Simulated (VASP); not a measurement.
# InRh (Pm-3m) in VASP: notebook, part 2 of 2

VASP 6.6.1. Earlier steps stand in the parts before.

## (3) Single point, r2SCAN (15.96 Å³/atom)

This run uses another cell than the first one, of 15.96 Å³/atom.

The input, POSCAR:

```
InRh
1.0
    3.1718817784      0.0000000000      0.0000000000
    0.0000000000      3.1718817784      0.0000000000
    0.0000000000      0.0000000000      3.1718817784
In Rh
1 1
Direct
    0.5000000000      0.5000000000      0.5000000000
    0.0000000000      0.0000000000      0.0000000000
```

The input, INCAR.step1:

```
  PREC = Accurate
  ENCUT = 680
  ISMEAR = 0
  SIGMA = 0.1
  LREAL = False
  LASPH = True
  NELM = 120
  NBANDS = 22
  GGA = PE
  ALGO = Normal
  EDIFF = 1E-5
  LWAVE = True
  LCHARG = False
  GGA_COMPAT = False
```

The input, INCAR.step2:

```
  PREC = Accurate
  ENCUT = 680
  EDIFF = 1E-6
  ISMEAR = 0
  SIGMA = 0.1
  LREAL = False
  LASPH = True
  NELM = 120
  ALGO = Normal
  ISIF = 2
  LWAVE = False
  LCHARG = False
  METAGGA = R2SCAN
  LMIXTAU = True
  NBANDS = 22
  ISTART = 1
  GGA_COMPAT = False
```

The input, KPOINTS:

```
regular mesh
0
Gamma
  14 14 14
```

Potentials or basis: VASP PAW PBE potentials, release 64 (In_d, Rh_sv_GW).

Run with:

```sh
cat potpaw_PBE.64/In_d/POTCAR potpaw_PBE.64/Rh_sv_GW/POTCAR > POTCAR
cp INCAR.step1 INCAR
mpirun -np 1 vasp_std > vasp.out
cp INCAR.step2 INCAR
mpirun -np 1 vasp_std > vasp.out
```

OUTCAR:

```text
PREC = Accurate
   ENCUT = 680
   EDIFF = 1E-6
   ISMEAR = 0
   LREAL = False
   LASPH = True
   NELM = 120
   ISIF = 2
   METAGGA = R2SCAN
   ISTART = 1

 ion  position               nearest neighbor table
   1  0.500  0.500  0.500-   2 2.75   2 2.75   2 2.75   2 2.75   2 2.75   2 2.75   2 2.75   2 2.75

   2  0.000  0.000  0.000-   1 2.75   1 2.75   1 2.75   1 2.75   1 2.75   1 2.75   1 2.75   1 2.75

  LATTYP: Found a simple cubic cell.
 ALAT       =     3.1718817784

  Lattice vectors:

 A1 = (   3.1718817784,   0.0000000000,   0.0000000000)
 A2 = (   0.0000000000,   3.1718817784,   0.0000000000)
 A3 = (   0.0000000000,   0.0000000000,   3.1718817784)

Analysis of symmetry for initial positions (statically):
=====================================================================
 Subroutine PRICEL returns:
 Original cell was already a primitive cell.

 Routine SETGRP: Setting up the symmetry group for a
 simple cubic supercell.

 Subroutine GETGRP returns: Found 48 space group operations
 (whereof 48 operations were pure point group operations)
 out of a pool of 48 trial point group operations.

The static configuration has the point symmetry O_h .

Analysis of symmetry for dynamics (positions and initial velocities):
=====================================================================
 Subroutine PRICEL returns:
 Original cell was already a primitive cell.

 Routine SETGRP: Setting up the symmetry group for a
 simple cubic supercell.

 Subroutine GETGRP returns: Found 48 space group operations
 (whereof 48 operations were pure point group operations)
 out of a pool of 48 trial point group operations.

The dynamic configuration has the point symmetry O_h .

 Subroutine INISYM returns: Found 48 space group operations
 (whereof 48 operations are pure point group operations),
 and found     1 'primitive' translations

----------------------------------------------------------------------------------------
[... 110 lines left out ...]
   IALGO  =     38    algorithm
   IMIX   =      4    mixing-type and parameters
     AMIX     =   0.40;   BMIX     =  1.00
     AMIX_MAG =   1.60;   BMIX_MAG =  1.00
  volume/ion in A,a.u.               =      15.96       107.68
  Fermi-wavevector in a.u.,A,eV,Ry     =   1.603731  3.030613 34.993557  2.571954
  Thomas-Fermi vector in A             =   2.700348
   LORBIT       =      0    0 simple, 1 ext, 2 COOP (PROOUT), +10 PAW based schemes
   METAGGA = R2SCAN    functional components
   LHFCALC =     F    Hartree Fock is set to
   AEXX    =    0.0000 exact exchange contribution
   IVDW    =     0    specifies the selected vdW correction
   LEPSILON=     F    determine dielectric tensor
   LRPA    =     F    only Hartree local field effects (RPA)
 non-spin polarized calculation
 Gauss-broadening in eV      SIGMA  =   0.10
  energy-cutoff  :      680.00
  volume of cell :       31.91
 maximum number of plane-waves:      1328
 NGX is ok and might be reduce to    28
   NGX = 13   NGY = 13   NGZ = 13

 number of electron      30.0000002 magnetization

 Free energy of the ion-electron system (eV)
  ---------------------------------------------------
  ext. energy  EPLUGINS =         0.00000000
  ---------------------------------------------------
  free energy    TOTEN  =       -46.84309589 eV

  energy without entropy =      -46.83788054  energy(sigma->0) =      -46.84048821

 E-fermi :  11.5013     XC(G=0): -14.0727

 val. band max:       11.4964390415   @ k =   0.5000   0.2143   0.0000
 cond. band min:      11.5266451333   @ k =   0.5000   0.1429   0.0000
 fundamental gap:      0.0302060919
 Fermi energy:        11.5013015393

 k-point     1 :       0.0000    0.0000    0.0000
  band No.  band energies     occupation
      1     -69.0768      2.00000
      2     -36.1938      2.00000
      3     -36.1938      2.00000
      4     -36.1938      2.00000
      5      -4.2126      2.00000
      6      -4.2126      2.00000
[... 589 lines left out ...]
     21      25.8246      0.00000
     22      26.8903      0.00000

 [... further k-points ...]

------------------------ aborting loop because EDIFF is reached ----------------------------------------

  FORCE on cell =-STRESS in cart. coord.  units (eV):
  Direction    XX          YY          ZZ          XY          YZ          ZX
  --------------------------------------------------------------------------------------
  -------------------------------------------------------------------------------------
  Total        1.2684877      1.2684877      1.2684877      0.0000000     -0.0000000      0.0000000
  in kB       63.6862799     63.6862799     63.6862799      0.0000000     -0.0000000      0.0000000
  external PRESSURE =      63.6862799 kB  Pullay stress =       0.0000000 kB

 VOLUME and BASIS-vectors are now :
 -----------------------------------------------------------------------------
  energy-cutoff  :      680.00
  volume of cell :       31.91
      direct lattice vectors                 reciprocal lattice vectors
     3.171881778  0.000000000  0.000000000     0.315270262  0.000000000  0.000000000
     0.000000000  3.171881778  0.000000000     0.000000000  0.315270262  0.000000000
     0.000000000  0.000000000  3.171881778     0.000000000  0.000000000  0.315270262

 POSITION                                       TOTAL-FORCE (eV/Angst)
 -----------------------------------------------------------------------------------
      1.58594      1.58594      1.58594         0.000000      0.000000      0.000000
      0.00000      0.00000      0.00000         0.000000      0.000000      0.000000
 -----------------------------------------------------------------------------------
    total drift:                                0.000000      0.000000      0.000000

  FREE ENERGIE OF THE ION-ELECTRON SYSTEM (eV)
  ---------------------------------------------------
  free  energy   TOTEN  =       -46.8430958873 eV

  energy  without entropy=      -46.8378805392  energy(sigma->0) =      -46.84048821
```

Run time: 8.9 min. Hardware: 1 thread of AMD EPYC 7R43 (Zen 3), shared host; peak memory 0.28 GiB.

Results:

```
Free energy            : -46.8431 eV
Pressure               : 6.4 GPa
Band gap on the k mesh : zero (bands 15 and 16 overlap by 2.12 eV)
```

Caveat: the cell stands under pressure; the PAW data sets were made with another functional, which shifts forces and pressure a little; spin-orbit coupling is left out, which moves the levels of the heavy elements.

The gap in the log of VASP goes by the Fermi energy; the results here count the filled bands.